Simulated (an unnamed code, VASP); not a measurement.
## Al2O3 (partly crystallised Al2O3): VASP beside the unnamed code

Aim: how closely do two programs agree when they are given the same cell, functional and k mesh? The cell is taken from a series of runs on this material, whose earlier steps may have relaxed, scaled, displaced or heated it; both programs get it as it stands.

Main program and level: unnamed code; plane waves, with VASP 6.6.1 beside it; PBE.

## 1. The structure

The cell holds 155 atoms: 62 Al and 93 O. Its edges and angles: a = 11.340 Å, b = 11.340 Å, c = 11.340 Å, α = 90.0°, β = 90.0°, γ = 90.0°. As first built, before any earlier steps moved the atoms or strained the cell (in the runner's words): 155 atoms (62 Al, 93 O) placed at random at 3.6 g/cm^3, melted at 5000 K for 10 ps at fixed volume with the Morse and Coulomb pair potential with partial charges (Pedone, Malavasi, Menziani, Cormack and Segre, J. Phys. Chem. B 110, 11780 (2006)). Quenched from 5000 K to 300 K at 20 K/ps and fixed volume, held 5 ps, then minimised at fixed cell.

## 2. The unnamed code: single point, PBE

The unnamed code runs on its PAW soft_1 files.

A single point takes one fixed geometry, so differences don't come from the geometry; what else differs is listed under the comparison.

Contents of input.yaml:

```yaml
crystal:
  lattice:
    - [11.3402, 0.0, 0.0]
    - [0.0, 11.3402, 0.0]
    - [0.0, 0.0, 11.3402]
  atoms:
    - { symbol: Al, position: [0.14901, 0.92211, 0.63611] }
    - { symbol: Al, position: [0.11751, 0.45106, 0.62517] }
    - { symbol: Al, position: [0.52678, 0.09332, 0.45748] }
    - { symbol: Al, position: [0.04038, 0.9674, 0.18772] }
    - { symbol: Al, position: [0.01258, 0.68716, 0.72419] }
    - { symbol: Al, position: [0.50397, 0.7433, 0.21598] }
    - { symbol: Al, position: [0.54049, 0.02228, 0.16261] }
    - { symbol: Al, position: [0.61955, 0.22314, 0.65802] }
    - { symbol: Al, position: [0.65527, 0.05583, 0.8957] }
    - { symbol: Al, position: [0.3067, 0.80096, 0.41729] }
    - { symbol: Al, position: [0.75771, 0.30333, 0.84747] }
    - { symbol: Al, position: [0.40507, 0.25983, 0.30103] }
    - { symbol: Al, position: [0.77025, 0.96987, 0.37932] }
    - { symbol: Al, position: [0.89503, 0.70145, 0.29079] }
    - { symbol: Al, position: [0.39706, 0.64956, 0.01426] }
    - { symbol: Al, position: [0.29097, 0.06116, 0.40592] }
    - { symbol: Al, position: [0.92519, 0.03016, 0.70602] }
    - { symbol: Al, position: [0.75129, 0.14399, 0.12272] }
    - { symbol: Al, position: [0.02428, 0.09013, 0.44581] }
    - { symbol: Al, position: [0.54217, 0.47599, 0.1795] }
    - { symbol: Al, position: [0.01703, 0.83964, 0.45839] }
    - { symbol: Al, position: [0.68598, 0.5979, 0.3348] }
    - { symbol: Al, position: [0.58851, 0.54359, 0.55037] }
    - { symbol: Al, position: [0.25232, 0.54909, 0.82887] }
    - { symbol: Al, position: [0.25321, 0.80165, 0.81452] }
    - { symbol: Al, position: [0.90786, 0.61503, 0.00242] }
    - { symbol: Al, position: [0.15084, 0.19553, 0.63705] }
    - { symbol: Al, position: [0.37683, 0.53496, 0.35384] }
    - { symbol: Al, position: [0.50672, 0.28065, 0.02618] }
    - { symbol: Al, position: [0.91861, 0.88445, 0.97194] }
[... 119 atom lines left out ...]
    - { symbol: O, position: [0.11042, 0.80446, 0.74889] }
    - { symbol: O, position: [0.89698, 0.90212, 0.81024] }
    - { symbol: O, position: [0.24621, 0.91845, 0.92472] }
    - { symbol: O, position: [0.03353, 0.25227, 0.97437] }
    - { symbol: O, position: [0.99964, 0.95801, 0.57448] }
    - { symbol: O, position: [0.85857, 0.10205, 0.39911] }
kpoints:
  mp_grid: { grid: [1, 1, 1] }
hamiltonian:
  xc: pbe
  pseudopotentials: { kind: paw, paw: { folder: soft_1 } }
scf:
  occupations: { method: gaussian, width: 0.05 }
output:
  forces: true
  stress: true
  populations: true
  dos:
    method: { smearing: { sigma: 0.15 } }
    de: 0.1
    projected: { site_lists: { Al: [Al], O: [O] } }
  eigenvalues: true
  write_density: true
  write_potential: true
  volumetric_format: npy
```

Run with:

```sh
$ dft run input.yaml --threads 4 --pin off --max-ram 8192MiB --backend cpu --events-out ev --progress --plain --runs-dir out
```

Numbers of over 12 decimals in the logs are rounded to 6 here.

Log:

```text
Engine: dft, aarch64-unknown-linux-gnu
Pseudopotentials: kind: paw
Pseudopotential: Al, paw, valence charge 3, recommended cutoff 420 eV (normal), soft_1/Al.paw
Pseudopotential: O, paw, valence charge 6, recommended cutoff 420 eV (normal), soft_1/O.paw
Functional definition: PBE
  parameter kappa = 0.804
  parameter beta = 0.066725
  exchange = pbe_x(kappa = kappa, mu = beta*pi^2/3)
  correlation = pbe_c(beta = beta)
Crystal: 155 atoms, lattice volume = 1458.351 Å³
Basis set: ecut = 420 eV, 28425 PW (Γ), exchange–correlation on 160×160×160 points (8 copies of the dense FFT grid, shifted against one another)
Bands: 527, of which v1, the nominal top of the filled ones, is band 372 counted from 1 (371 counted from 0)
Symmetry: 1 space group operations
Space group: P1 (ITA 1), of the structure as read, at distance tolerance 1.1e-4 Å
k-points: 1
Non-local potential: Al, projectors of the file, l = 0: 2, l = 1: 2, l = 2: 1
Non-local potential: O, projectors of the file, l = 0: 2, l = 1: 2, l = 2: 1
PAW form: soft (Blöchl's): semilocal exchange-correlation on the pseudo side does not see the compensation charge
PAW one-centre angular grid: Al, 110 points (default); XC on 64 Gauss nodes
PAW one-centre angular grid: O, 110 points (default); XC on 64 Gauss nodes
Initial density: superposition of atomic densities (chi_scale 0.1, normalization cell, long waves kept (reshape's long-wave potential 0.06 eV rms))
Initial wavefunctions: pseudopotential atomic-orbital guess
Functional: x = pbe(κ = 0.804, μ = 0.219515), c = pbe(β = 0.066725)
SCF iter   1: F=—  HF=-86376.310964 eV  |F-HF|=—  |Δ(HF+E_count)|=         —  Δρ=1.31e-1  dr2=2.45e2  ethr=3.10e-3  ⟨swp⟩=6.0  Hψ=2237  notcnv=0  defer=58
preconditioner: auto → Resta (q_TF=auto, 2.439 Å⁻¹)  ε∞=3.3  [insulator: Δε(μ)=5.714 eV  Ē_g=17.397 eV  σ=0.050 eV  W_gap=1.00  n_scr=364 (ndim 8)  ℏωp=26.5 eV  f_vac=0.000  D(μ)=0.00/eV (n_scr^D=0)  ε∞_Penn≈3.3]
SCF iter   2: F=—  HF=-86312.188315 eV  |F-HF|=—  |Δ(HF+E_count)|=    6.41e1  Δρ=4.45e-2  dr2=1.51e1  ethr=3.10e-3  ⟨swp⟩=3.0  Hψ=990  notcnv=0  defer=149
SCF iter   3: F=—  HF=-86310.028084 eV  |F-HF|=—  |Δ(HF+E_count)|=    2.16e0  Δρ=2.28e-2  dr2=4.63e0  ethr=2.03e-3  ⟨swp⟩=2.0  Hψ=613  notcnv=0  defer=149
SCF iter   4: F=—  HF=-86309.842221 eV  |F-HF|=—  |Δ(HF+E_count)|=   1.86e-1  Δρ=1.75e-3  dr2=3.00e-2  ethr=6.22e-4  ⟨swp⟩=4.0  Hψ=758  notcnv=0  defer=149
SCF iter   5: F=—  HF=-86309.872895 eV  |F-HF|=—  |Δ(HF+E_count)|=   3.07e-2  Δρ=4.94e-4  dr2=3.03e-3  ethr=4.04e-6  ⟨swp⟩=2.0  Hψ=659  notcnv=0  defer=149
SCF iter   6: F=—  HF=-86309.873800 eV  |F-HF|=—  |Δ(HF+E_count)|=   9.05e-4  Δρ=1.20e-4  dr2=2.43e-4  ethr=4.07e-7  ⟨swp⟩=2.0  Hψ=749  notcnv=0  defer=149
SCF iter   7: F=—  HF=-86309.873910 eV  |F-HF|=—  |Δ(HF+E_count)|=   1.10e-4  Δρ=3.26e-5  dr2=1.71e-5  ethr=3.26e-8  ⟨swp⟩=2.0  Hψ=670  notcnv=0  defer=149
SCF iter   8: F=—  HF=-86309.871414 eV  |F-HF|=—  |Δ(HF+E_count)|=   2.50e-3  Δρ=1.08e-5  dr2=1.30e-6  ethr=2.30e-9  ⟨swp⟩=2.0  Hψ=899  notcnv=0  defer=149
SCF iter   9: F=—  HF=-86309.871414 eV  |F-HF|=—  |Δ(HF+E_count)|=   1.21e-7  Δρ=3.37e-6  dr2=1.55e-7  ethr=1.34e-11  ⟨swp⟩=21.0  Hψ=4795  notcnv=0
SCF iter  10: F=-86309.871414 eV  HF=-86309.871414 eV  |F-HF|=6.07e-9  |Δ(HF+E_count)|=  8.73e-10  Δρ=9.24e-7  dr2=1.12e-8  ethr=1.34e-11  ⟨swp⟩=7.0  Hψ=2659  notcnv=0
SCF 1 converged in 10 iterations: F = -86309.871414 eV  dr2 = 1.12e-8
  greatest PAW one-centre occupation: 0.864 electrons in one spin orbital (limit 2), on the O atom at site 86 (counted from 0), in its partial waves of l = 0
SCF converged after 10 iterations
Free energy (F): -86309.871414 eV
Harris-Foulkes:  -86309.871414 eV  (|F-HF|=6.07e-9)
Internal energy: -86309.871414 eV  (E = F + TS)
E sigma→0 (E₀):  -86309.871414 eV
Fermi energy:    9.272902 eV
--- Per-component energies (eV) ---
  E_band       = 183.398471
  E_kinetic    = 17567.342438
  E_local      = -33364.891777  (includes V_loc(G=0)·N_el)
  E_nonlocal   = 5446.668421
  E_hartree    = 12672.353171
  E_xc         = -9137.088841
  E_vxc        = -10497.193104  (∫ρ·V_xc dr)
  E_paw        = -44289.888474  (= ΣΔE_a)
  E_vpaw       = -4313.308801  (= ΣTr[D̂ρ^β])
  E_aug_tail   = 0.073111  (compensation charges beyond the density's cutoff)
  E_ewald      = -35204.439463
  E_smearing   = -0.000000  (= −TS)
  E_closure    = 0.000000  (closes the sum)
  Σ components = -86309.871414   (vs F -86309.871414, Δ=0.00e0)
--- Forces (eV/Å), atoms counted from 1 ---
  atom   1  Al     0.00242180     0.00067228    -0.00676344
  atom   2  Al     0.01733570     0.00581530    -0.00126427
  atom   3  Al    -0.00027775    -0.00260048    -0.00389293
  atom   4  Al     0.01594053    -0.01753603    -0.00146360
  atom   5  Al     0.00119125     0.00420604    -0.00184867
  atom   6  Al    -0.00390179     0.01258714    -0.00067297
[...]
5.450336       2.444587       0.842966
        2.444593      -2.259482       4.947911
        0.842966       4.947907       1.767456
  P = ⅓ Tr σ = 1.6528 GPa (16.528 kbar)
--- Band table (eV) ---
  k-point 0: bands = [... 368 lower, 6.9938, 7.0429, 7.1328, 7.3132, 11.2326, 12.8695, 12.9643, 13.1048, ... 151 higher]
--- Löwdin populations: 155 sites ---
  site symbol       q [e]
     0     Al      1.7112
     1     Al      1.7200
     2     Al      1.7481
     3     Al      1.6679
     4     Al      1.6480
     5     Al      1.6855
     6     Al      1.7000
     7     Al      1.6772
     8     Al      1.6579
     9     Al      1.6943
    10     Al      1.7089
    11     Al      1.7377
    12     Al      1.6368
    13     Al      1.6886
    14     Al      1.7372
    15     Al      1.6670
    16     Al      1.7034
    17     Al      1.7308
    18     Al      1.7259
    19     Al      1.7186
    20     Al      1.7334
    21     Al      1.7252
    22     Al      1.6732
    23     Al      1.7254
[...]
147      O      6.7991
   148      O      6.7704
   149      O      6.8296
   150      O      6.8055
   151      O      6.8207
   152      O      6.8189
   153      O      6.7911
   154      O      6.7896
  spilling = 0.007935 (of n_electrons = 744.000000)
```

It took 43 s on 4 threads of Arm Neoverse V2, shared host; peak memory 2.2 GiB.

## 3. VASP: single point, PBE

The same cell, functional, mesh and smearing now go to VASP, with its own data sets.

Lines of VASP's logs that name or quote its potential files are left out.

Contents of INCAR:

```
SYSTEM = Al2O3
PREC = Accurate
ENCUT = 600
EDIFF = 1E-06
NELM = 120
ISMEAR = 0
SIGMA = 0.05
LREAL = Auto
ALGO = Normal
GGA = PE
NBANDS = 480
LORBIT = 11
LWAVE = .FALSE.
LCHARG = .FALSE.
ISIF = 2
LASPH = .TRUE.
GGA_COMPAT = .FALSE.
EFERMI = MIDGAP
```

Contents of POSCAR:

```
Al2O3
1.0
   11.3402000000      0.0000000000      0.0000000000
    0.0000000000     11.3402000000      0.0000000000
    0.0000000000      0.0000000000     11.3402000000
Al O
62 93
Direct
    0.1490100000      0.9221100000      0.6361100000
    0.1175100000      0.4510600000      0.6251700000
    0.5267800000      0.0933200000      0.4574800000
    0.0403800000      0.9674000000      0.1877200000
    0.0125800000      0.6871600000      0.7241900000
    0.5039700000      0.7433000000      0.2159800000
    0.5404900000      0.0222800000      0.1626100000
    0.6195500000      0.2231400000      0.6580200000
    0.6552700000      0.0558300000      0.8957000000
    0.3067000000      0.8009600000      0.4172900000
    0.7577100000      0.3033300000      0.8474700000
    0.4050700000      0.2598300000      0.3010300000
    0.7702500000      0.9698700000      0.3793200000
    0.8950300000      0.7014500000      0.2907900000
    0.3970600000      0.6495600000      0.0142600000
    0.2909700000      0.0611600000      0.4059200000
    0.9251900000      0.0301600000      0.7060200000
    0.7512900000      0.1439900000      0.1227200000
    0.0242800000      0.0901300000      0.4458100000
    0.5421700000      0.4759900000      0.1795000000
    0.0170300000      0.8396400000      0.4583900000
    0.6859800000      0.5979000000      0.3348000000
    0.5885100000      0.5435900000      0.5503700000
    0.2523200000      0.5490900000      0.8288700000
    0.2532100000      0.8016500000      0.8145200000
    0.9078600000      0.6150300000      0.0024200000
    0.1508400000      0.1955300000      0.6370500000
    0.3768300000      0.5349600000      0.3538400000
    0.5067200000      0.2806500000      0.0261800000
    0.9186100000      0.8844500000      0.9719400000
[... 119 atom lines left out ...]
    0.1104200000      0.8044600000      0.7488900000
    0.8969800000      0.9021200000      0.8102400000
    0.2462100000      0.9184500000      0.9247200000
    0.0335300000      0.2522700000      0.9743700000
    0.9996400000      0.9580100000      0.5744800000
    0.8585700000      0.1020500000      0.3991100000
```

Contents of KPOINTS:

```
Automatic mesh
0
Gamma
1 1 1
0 0 0
```

The projector-augmented-wave data sets are Al and O (PBE family, release 64).

Run with:

```sh
$ export OMP_NUM_THREADS=3
$ mpirun -np 1 vasp_gam
```

Log:

```text
[banner, memory and clock lines left out]
running    1 mpi-ranks, on    1 nodes
[...]
Offloading initialized ...    1 GPUs detected
[...]
LDA part: xc-table for (Slater+PW92), standard interpolation
 POSCAR, INCAR and KPOINTS ok, starting setup
[...]
entering main loop
       N       E                     dE             d eps       ncg     rms          rms(c)
DAV:   1     0.686049385976E+04    0.68605E+04   -0.48125E+05   968   0.174E+03
DAV:   2    -0.706116223364E+03   -0.75666E+04   -0.73100E+04  1200   0.390E+02
DAV:   3    -0.127207377873E+04   -0.56596E+03   -0.56193E+03  1144   0.110E+02
DAV:   4    -0.128184369858E+04   -0.97699E+01   -0.97349E+01  1136   0.159E+01
[...]
DAV:  16    -0.113991339477E+04    0.10600E-04   -0.36561E-05  1152   0.136E-02    0.107E-02
DAV:  17    -0.113991339392E+04    0.85358E-06   -0.14791E-05  1128   0.982E-03    0.616E-03
DAV:  18    -0.113991339375E+04    0.16843E-06   -0.62797E-06  1000   0.433E-03
   1 F= -.11399134E+04 E0= -.11399134E+04  d E =0.000000E+00
```

Hardware: 1 × NVIDIA H100 80GB HBM3 (shared with other runs) with 1 MPI rank × 3 threads of AMD EPYC 7R13 (Zen 3), shared host.

From OUTCAR (step 3):

```text
  FREE ENERGIE OF THE ION-ELECTRON SYSTEM (eV)
  ---------------------------------------------------
  free  energy   TOTEN  =     -1139.9133937490 eV

  energy  without entropy=    -1139.9133937490  energy(sigma->0) =    -1139.91339375
```

The run ends at a pressure of 1.33 GPa, with forces up to 0.044 eV/Å.

## 4. Side by side

Known differences besides the potentials themselves: the cutoff is 420 eV in the unnamed code and 600 eV in VASP (PREC = Accurate, projectors in real space). Total energies have different zeros and are not compared.

Compared:

| quantity | unnamed code | VASP | difference |
| --- | --- | --- | --- |
| pressure (GPa) | 1.65 | 1.33 | +0.33 |
| gap on the k mesh (eV) | 3.919 | 3.906 | +0.014 |

The largest component of a force difference here is 23 meV/Å. A gap on the mesh is an upper bound, since the band edges may lie between its points.

## 5. Summary of results

| Property | Result |
| --- | --- |
| difference in gap on the k mesh (single point, PBE) | 0.014 eV |
| r.m.s. force difference (single point, PBE) | 7.0 meV/Å |

The r.m.s. force difference is 7.0 meV/Å (single point, PBE), within the 12 meV/Å picked in this series as the mark of a large difference. Such differences can come from data sets, numerical settings and the points named under the comparisons, not from the functional's error against experiment.

[Lines on the potential files, build, host, timing and source positions are cut from VASP's logs without a mark.]

[Logs are printed without paths, hosts, clocks, repeated set-up lines and the standing remarks that a program may print on its own settings, such as how far it seeks lower states.]

[Hosts, paths, dates, database ids (printed as entryN), source tags and the programs' standing remarks are cut or masked in the printed files.]

[VASP runs that did not converge can be left out without a line of their own.]
